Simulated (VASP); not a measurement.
## LuNi5 under changes of volume

One of the cells (13.654 Å³/atom); the others are scaled copies at fixed shape and fractional positions:

```
Lu Ni
1.0
     4.86601    0.00000    0.00000
    -2.43301    4.21409    0.00000
     0.00000    0.00000    3.99529
Lu Ni
1 5
Direct
  0.00000 0.00000 0.00000
  0.66667 0.33333 0.00000
  0.33333 0.66667 0.00000
  0.00000 0.50000 0.50000
  0.50000 0.50000 0.50000
  0.50000 0.00000 0.50000
```

```yaml
Program: VASP 6.6.1
Functional: PBE
Potentials_or_basis: VASP PAW PBE potentials, release 64 (Lu, Ni)
Cutoff: 520 eV
k_mesh: 7 × 7 × 7
Occupations: fermi-dirac, width 0.05 eV
Spin: collinear spin, ferromagnetic start
Starting_moments: "[0.0, 1.0, 1.0, 1.0, 1.0, 1.0] μB"
```

```tsv
volume (Å³/atom)	energy over the lowest point (meV/atom)	pressure (GPa)	moment (μB per cell)
12.584	?	?	?
12.851	8.17	6.7	1.38
13.119	0.00	3.1	1.42
13.654	0.28	-3.1	1.49
13.922	7.56	-5.6	1.52
14.190	18.94	-7.9	1.55
```

**Question.** What does the run at 12.584 Å³/atom give?

**Answer.** Energy over the lowest point 22.77 meV/atom; pressure 10.7 GPa; moment 1.33 μB per cell.

Worked out: A Birch-Murnaghan fit of order 3 (a polynomial in V^(-2/3)) to the other rows has its minimum at 13.37 Å³/atom with B0 = V·E''(V) = 154 GPa and B' = 4.7 at fixed shape and positions, which overstates the stiffness. It gives 22.72 meV/atom at 12.584 Å³/atom, against the run's 22.77, and -dE/dV = 10.8 GPa, against 10.7. A straight line through the other rows of the moment, of slope 0.127 μB per Å³/atom, extrapolates to 1.35 μB, against the run's 1.33.

Energies are extrapolated to zero smearing.

Run times: 6 timed runs behind this (PBE equation of state; inputs of 6 atoms) took 3 to 4.1 min of wall time each (median 3.1 min), on one MPI rank of Intel Xeon 6975P-C (Granite Rapids). Launch command: `mpirun -np 1 vasp_std > vasp.out`. The hosts were shared, so the times are rough.
